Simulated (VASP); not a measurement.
# Si (P3m1) in VASP: further runs, part 2 of 2

VASP 6.6.1. Earlier steps stand in the parts before.

## 4. Single point, LDA (atom 1 (Si) moved +0.180 Å along Cartesian [0 0 1])

Input file INCAR:

```
SYSTEM = Si
PREC = Accurate ; ENCUT = 520
EDIFF = 1E-6 ; ISMEAR = 0
SIGMA = 0.03 ; LREAL = .FALSE.
LASPH = .TRUE. ; NELM = 60
ALGO = Normal ; ISIF = 2
LWAVE = .FALSE. ; LCHARG = .FALSE.
NBANDS = 16
```

Input file KPOINTS:

```
Automatic mesh
0
G
  12 12 6
  0 0 0
```

Input file POSCAR:

```
Si
1.0
    3.8019754738      0.0000000000      0.0000000000
   -1.9009877369      3.2926073448      0.0000000000
    0.0000000000      0.0000000000      6.2891202194
Si
4
Direct
    0.3333333333      0.6666666667      0.0916541479
    0.6666666667      0.3333333333      0.5630332926
    0.3333333333      0.6666666667      0.4369667074
    0.6666666667      0.3333333333      0.9369667074
```

Potentials or basis: VASP PAW LDA potentials, release 64 (Si).

On the command line:

```console
cat potpaw_LDA.64/Si/POTCAR > POTCAR
mpirun -np 1 vasp_std > vasp.out
```

OUTCAR:

```text
SYSTEM = Si
   PREC = Accurate
   ENCUT = 520
   EDIFF = 1E-6
   ISMEAR = 0
   LREAL = .FALSE.
   LASPH = .TRUE.
   NELM = 60
   ISIF = 2

 ion  position               nearest neighbor table
   1  0.333  0.667  0.092-   3 2.17   4 2.40   4 2.40   4 2.40
   2  0.667  0.333  0.563-   3 2.33   3 2.33   3 2.33   4 2.35
   3  0.333  0.667  0.437-   1 2.17   2 2.33   2 2.33   2 2.33
   4  0.667  0.333  0.937-   2 2.35   1 2.40   1 2.40   1 2.40

  LATTYP: Found a hexagonal cell.
 ALAT       =     3.8019754738
 C/A-ratio  =     1.6541716965

  Lattice vectors:

 A1 = (   3.8019754738,   0.0000000000,   0.0000000000)
 A2 = (  -1.9009877369,   3.2926073448,   0.0000000000)
 A3 = (   0.0000000000,   0.0000000000,   6.2891202194)

Analysis of symmetry for initial positions (statically):
=====================================================================
 Subroutine PRICEL returns:
 Original cell was already a primitive cell.

 Routine SETGRP: Setting up the symmetry group for a
 hexagonal supercell.

 Subroutine GETGRP returns: Found  6 space group operations
 (whereof  6 operations were pure point group operations)
 out of a pool of 24 trial point group operations.

The static configuration has the point symmetry C_3v.

Analysis of symmetry for dynamics (positions and initial velocities):
=====================================================================
 Subroutine PRICEL returns:
 Original cell was already a primitive cell.

 Routine SETGRP: Setting up the symmetry group for a
 hexagonal supercell.

 Subroutine GETGRP returns: Found  6 space group operations
 (whereof  6 operations were pure point group operations)
 out of a pool of 24 trial point group operations.

The dynamic configuration has the point symmetry C_3v.

 Subroutine INISYM returns: Found  6 space group operations
 (whereof  6 operations are pure point group operations),
 and found     1 'primitive' translations

----------------------------------------------------------------------------------------

                                     Primitive cell

  volume of cell :      78.7298

  direct lattice vectors                    reciprocal lattice vectors
     3.801975474  0.000000000  0.000000000     0.263021160  0.151855338  0.000000000
    -1.900987737  3.292607345  0.000000000     0.000000000  0.303710675  0.000000000
     0.000000000  0.000000000  6.289120219     0.000000000  0.000000000  0.159004752

  length of vectors
     3.801975474  3.801975474  6.289120219     0.303710675  0.303710675  0.159004752

  position of ions in fractional coordinates (direct lattice)
     0.333333333  0.666666667  0.091654148
     0.666666667  0.333333333  0.563033293
     0.333333333  0.666666667  0.436966707
     0.666666667  0.333333333  0.936966707

  ion indices of the primitive-cell ions
   primitive index   ion index
                 1           1
                 2           2
                 3           3
                 4           4

----------------------------------------------------------------------------------------

 KPOINTS: Automatic mesh

Automatic generation of k-mesh.
 Grid dimensions read from file:
 generate k-points for:   12   12    6

 Generating k-lattice:

  Cartesian coordinates                     Fractional coordinates (reciprocal lattice)
     0.021918430  0.012654611  0.000000000     0.083333333  0.000000000  0.000000000
     0.000000000  0.025309223  0.000000000     0.000000000  0.083333333  0.000000000
     0.000000000  0.000000000  0.026500792     0.000000000  0.000000000  0.166666667

  Length of vectors
     0.025309223  0.025309223  0.026500792

  Shift w.r.t. Gamma in fractional coordinates (k-lattice)
     0.000000000  0.000000000  0.000000000

 Subroutine IBZKPT returns following result:
 ===========================================

 Found    100 irreducible k-points:

 Following reciprocal coordinates:
            Coordinates               Weight
  0.000000  0.000000  0.000000      1.000000
  0.083333  0.000000  0.000000      6.000000
  0.166667 -0.000000  0.000000      6.000000
  0.250000  0.000000  0.000000      6.000000
  0.333333  0.000000  0.000000      6.000000
  0.416667  0.000000  0.000000      6.000000
[... 16 lines left out ...]
  0.166667 -0.000000  0.166667      6.000000
  0.000000  0.166667  0.166667      6.000000
 [... further k-points ...]
   k-points           NKPTS =    100   k-points in BZ     NKDIM =    100   number of bands    NBANDS=     16
   number of dos      NEDOS =    301   number of ions     NIONS =      4
   total plane-waves  NPLWV =  37632
   dimension x,y,z NGX =    28 NGY =   28 NGZ =   48
   dimension x,y,z NGXF=    56 NGYF=   56 NGZF=   96
   ions per type =               4
   NGX,Y,Z   is equivalent  to a cutoff of  12.24, 12.24, 12.69 a.u.
   NGXF,Y,Z  is equivalent  to a cutoff of  24.49, 24.49, 25.38 a.u.
 SYSTEM =  Si
   PREC   = accura    normal or accurate (medium, high low for compatibility)
   ISTART =      0    job   : 0-new  1-cont  2-samecut
   ICHARG =      2    charge: 1-file 2-atom 10-const
   ISPIN  =      1    spin polarized calculation?
   LNONCOLLINEAR =      F non collinear calculations
   LSORBIT =      F    spin-orbit coupling
   LASPH  =      T    aspherical Exc in radial PAW
   ENCUT  =  520.0 eV  38.22 Ry    6.18 a.u.   7.07  7.07 11.69*2*pi/ulx,y,z
   NELM   =     60;   NELMIN=  2; NELMDL= -5     # of ELM steps
   EDIFF  = 0.1E-05   stopping-criterion for ELM
   LREAL  =      F    real-space projection
   EDIFFG = 0.1E-04   stopping-criterion for IOM
   NSW    =      0    number of steps for IOM
   IBRION =     -1    ionic relax: 0-MD 1-quasi-New 2-CG
   NFREE  =      0    steps in history (QN), initial steepest desc. (CG)
   ISIF   =      2    stress and relaxation
   ISYM   =      2    0-nonsym 1-usesym 2-fastsym
   POTIM  = 0.5000    time-step for ionic-motion
   TEBEG  =    0.0;   TEEND  =   0.0 temperature during run
   PSTRESS=    0.0 pullay stress
   NELECT =      16.0000    total number of electrons
   NUPDOWN=      -1.0000    fix difference up-down
   EMIN   =  10.00;   EMAX   =-10.00  energy-range for DOS
   EFERMI =   0.00;   METHOD = LEGACY
   ISMEAR =     0;   SIGMA  =   0.03  broadening in eV -4-tet -1-fermi 0-gaus
   EFERMI_NEDOS =   21; number of points for ismear=-14 and -15
   IALGO  =     38    algorithm
   IMIX   =      4    mixing-type and parameters
     AMIX     =   0.40;   BMIX     =  1.00
     AMIX_MAG =   1.60;   BMIX_MAG =  1.00
  volume/ion in A,a.u.               =      19.68       132.82
  Fermi-wavevector in a.u.,A,eV,Ry     =   0.962502  1.818866 12.604582  0.926411
  Thomas-Fermi vector in A             =   2.091967
   LORBIT       =      0    0 simple, 1 ext, 2 COOP (PROOUT), +10 PAW based schemes
   GGA     = CA    functional components
   LHFCALC =     F    Hartree Fock is set to
   AEXX    =    0.0000 exact exchange contribution
   IVDW    =     0    specifies the selected vdW correction
   LEPSILON=     F    determine dielectric tensor
   LRPA    =     F    only Hartree local field effects (RPA)
 non-spin polarized calculation
 Gauss-broadening in eV      SIGMA  =   0.03
  energy-cutoff  :      520.00
  volume of cell :       78.73
 maximum number of plane-waves:      2138
   NGX = 15   NGY = 15   NGZ = 23

 number of electron      15.9999998 magnetization

 Free energy of the ion-electron system (eV)
  ---------------------------------------------------
  ext. energy  EPLUGINS =         0.00000000
  ---------------------------------------------------
  free energy    TOTEN  =       -23.52044330 eV

  energy without entropy =      -23.52032388  energy(sigma->0) =      -23.52038359

 E-fermi :   6.5327     XC(G=0):  -9.6685

 val. band max:        6.3882900755   @ k =   0.0833   0.0000   0.0000
 cond. band min:       6.5401996554   @ k =   0.5000   0.0000   0.0000
 fundamental gap:      0.1519095799
 Fermi energy:         6.5327036424

 k-point     1 :       0.0000    0.0000    0.0000
  band No.  band energies     occupation
      1      -6.2038      2.00000
      2      -3.5843      2.00000
      3      -1.5280      2.00000
      4       4.6680      2.00000
      5       4.6680      2.00000
      6       5.3518      2.00000
[... 433 lines left out ...]
      3      -0.8096      2.00000
      4       2.8454      2.00000
      5       3.9796      2.00000
      6       4.1734      2.00000
[... 8 lines left out ...]
     15      11.2808      0.00000
     16      12.0272      0.00000

 [... further k-points ...]

------------------------ aborting loop because EDIFF is reached ----------------------------------------

  FORCE on cell =-STRESS in cart. coord.  units (eV):
  Direction    XX          YY          ZZ          XY          YZ          ZX
  --------------------------------------------------------------------------------------
  -------------------------------------------------------------------------------------
  Total       -0.9166271     -0.9166271      2.8766313      0.0000000      0.0000000      0.0000000
  in kB      -18.6536636    -18.6536636     58.5403940      0.0000000      0.0000000      0.0000000
  external PRESSURE =       7.0776889 kB  Pullay stress =       0.0000000 kB

 VOLUME and BASIS-vectors are now :
 -----------------------------------------------------------------------------
  energy-cutoff  :      520.00
  volume of cell :       78.73
      direct lattice vectors                 reciprocal lattice vectors
     3.801975474  0.000000000  0.000000000     0.263021160  0.151855338  0.000000000
    -1.900987737  3.292607345  0.000000000     0.000000000  0.303710675  0.000000000
     0.000000000  0.000000000  6.289120219     0.000000000  0.000000000  0.159004752

 POSITION                                       TOTAL-FORCE (eV/Angst)
 -----------------------------------------------------------------------------------
     -0.00000      2.19507      0.57642         0.000000     -0.000000     -3.356647
      1.90099      1.09754      3.54098        -0.000000      0.000000      0.256400
     -0.00000      2.19507      2.74814        -0.000000      0.000000      1.976788
      1.90099      1.09754      5.89270         0.000000     -0.000000      1.123458
 -----------------------------------------------------------------------------------
    total drift:                                0.000000      0.000000     -0.000005

  FREE ENERGIE OF THE ION-ELECTRON SYSTEM (eV)
  ---------------------------------------------------
  free  energy   TOTEN  =       -23.5204432974 eV

  energy  without entropy=      -23.5203238841  energy(sigma->0) =      -23.52038359
```

stdout:

```text
POSCAR found type information on POSCAR Si
 POSCAR found :  1 types and       4 ions
 scaLAPACK will be used
 LDA part: xc-table for (Slater(with rela. corr.)+CA(PZ))
 , standard interpolation
 POSCAR, INCAR and KPOINTS ok, starting setup
 FFT: planning ... GRIDC
 FFT: planning ... GRID_SOFT
 FFT: planning ... GRID
 WAVECAR not read
 entering main loop
```

It took 2.9 min on 1 thread of AMD EPYC 7R13, shared host; peak memory 0.18 GiB.

What came out:

| Item | Value |
| --- | --- |
| Free energy | -23.5204 eV |
| Pressure | 0.7 GPa |
| Largest force | 3.357 eV/Å |
| Band gap on the k mesh | zero (band 8 reaches 6.55 eV, above the bottom of band 9 at 6.54 eV) |

Forces in eV/Å, atoms in the order of the input:
```
Si   0.000  0.000 -3.357
Si   0.000  0.000  0.256
Si   0.000  0.000  1.977
Si   0.000  0.000  1.123
```

Caveat: the cell differs from its parent crystal (atom 1 (Si) moved +0.180 Å along Cartesian [0 0 1]); forces of over 1 eV/Å act on the atoms, so gaps and moduli don't describe the material at rest.

## 5. Single point, LDA (atom 1 (Si) moved +0.450 Å along Cartesian [0 0 1])

Input file INCAR:

```
SYSTEM = Si
  ALGO = Normal
  EDIFF = 1E-6
  ENCUT = 520
  GGA = CA
  ISIF = 2
  ISMEAR = 0
  LASPH = .TRUE.
  LCHARG = .FALSE.
  LREAL = .FALSE.
  LWAVE = .FALSE.
  NBANDS = 16
  NELM = 100
  PREC = Accurate
  SIGMA = 0.03
```

Input file KPOINTS:

```
k-points
0
G
  12 12 6
  0 0 0
```

POSCAR: that of step 4 with these lines changed.

```diff
@@ -8,3 +8,3 @@
 Direct
-    0.3333333333      0.6666666667      0.0916541479
+    0.3333333333      0.6666666667      0.1345854309
     0.6666666667      0.3333333333      0.5630332926
```

Potentials or basis: VASP PAW LDA potentials, release 64 (Si).

On the command line:

```console
cat potpaw_LDA.64/Si/POTCAR > POTCAR
mpirun -np 1 vasp_std > vasp.out
```

OUTCAR:

```text
SYSTEM = Si
   EDIFF = 1E-6
   ENCUT = 520
   GGA = CA
   ISIF = 2
   ISMEAR = 0
   LASPH = .TRUE.
   LREAL = .FALSE.
   NELM = 100
   PREC = Accurate

 ion  position               nearest neighbor table
   1  0.333  0.667  0.135-   3 1.90   4 2.52   4 2.52   4 2.52
   2  0.667  0.333  0.563-   3 2.33   3 2.33   3 2.33   4 2.35
   3  0.333  0.667  0.437-   1 1.90   2 2.33   2 2.33   2 2.33
   4  0.667  0.333  0.937-   2 2.35   1 2.52   1 2.52   1 2.52

  LATTYP: Found a hexagonal cell.
[... 653 lines left out ...]

  FORCE on cell =-STRESS in cart. coord.  units (eV):
  Direction    XX          YY          ZZ          XY          YZ          ZX
  --------------------------------------------------------------------------------------
  -------------------------------------------------------------------------------------
  Total       -1.8945295     -1.8945295     13.5416792     -0.0000000      0.0000000      0.0000000
  in kB      -38.5542986    -38.5542986    275.5776254     -0.0000000      0.0000000      0.0000000
  external PRESSURE =      66.1563428 kB  Pullay stress =       0.0000000 kB

 VOLUME and BASIS-vectors are now :
 -----------------------------------------------------------------------------
  energy-cutoff  :      520.00
  volume of cell :       78.73
      direct lattice vectors                 reciprocal lattice vectors
     3.801975474  0.000000000  0.000000000     0.263021160  0.151855338  0.000000000
    -1.900987737  3.292607345  0.000000000     0.000000000  0.303710675  0.000000000
     0.000000000  0.000000000  6.289120219     0.000000000  0.000000000  0.159004752

 POSITION                                       TOTAL-FORCE (eV/Angst)
 -----------------------------------------------------------------------------------
     -0.00000      2.19507      0.84642         0.000000      0.000000    -11.923903
      1.90099      1.09754      3.54098        -0.000000      0.000000      0.713941
     -0.00000      2.19507      2.74814         0.000000      0.000000      8.830728
      1.90099      1.09754      5.89270         0.000000      0.000000      2.379234
 -----------------------------------------------------------------------------------
    total drift:                                0.000000     -0.000000     -0.000053

  FREE ENERGIE OF THE ION-ELECTRON SYSTEM (eV)
  ---------------------------------------------------
  free  energy   TOTEN  =       -21.5842951126 eV

  energy  without entropy=      -21.5840376234  energy(sigma->0) =      -21.58416637
```

stdout:

```text
POSCAR found type information on POSCAR Si
 POSCAR found :  1 types and       4 ions
 scaLAPACK will be used
 LDA part: xc-table for (Slater(with rela. corr.)+CA(PZ))
 , standard interpolation
 POSCAR, INCAR and KPOINTS ok, starting setup
 FFT: planning ... GRIDC
 FFT: planning ... GRID_SOFT
 FFT: planning ... GRID
 WAVECAR not read
 entering main loop
```

Wall time 2.8 min (1 thread of AMD EPYC 7R13, shared host); peak memory 0.18 GiB.

What came out:

- Free energy: -21.5843 eV
- Pressure: 6.6 GPa
- Largest force: 11.924 eV/Å
- Band gap on the k mesh: zero (band 8 reaches 7.10 eV, above the bottom of band 9 at 6.06 eV)

Forces in eV/Å, atoms in the order of the input:
```
Si    0.000   0.000 -11.924
Si    0.000   0.000   0.714
Si    0.000   0.000   8.831
Si    0.000   0.000   2.379
```

Stress tensor (GPa, compression positive):
```
-3.86  0.00  0.00
 0.00 -3.86  0.00
 0.00  0.00 27.56
```

Levels at points of the mesh, in eV from the Fermi level:
```tsv
k point	band 6	band 7	band 8	band 9	band 10	band 11
(0.00, 0.00, 0.00)	-1.65	0.73	0.73	0.92	1.31	1.31
(0.50, 0.00, 0.00)	-3.85	-3.51	-0.78	0.09	1.77	1.86
(0.00, 0.00, 0.50)	-1.80	-0.14	-0.14	1.09	2.28	2.28
(0.50, 0.00, 0.50)	-3.27	-2.62	-1.64	-0.11	0.53	1.19
```

Caveat: the cell differs from its parent crystal (atom 1 (Si) moved +0.450 Å along Cartesian [0 0 1]); forces of over 1 eV/Å act on the atoms, so gaps and moduli don't describe the material at rest.
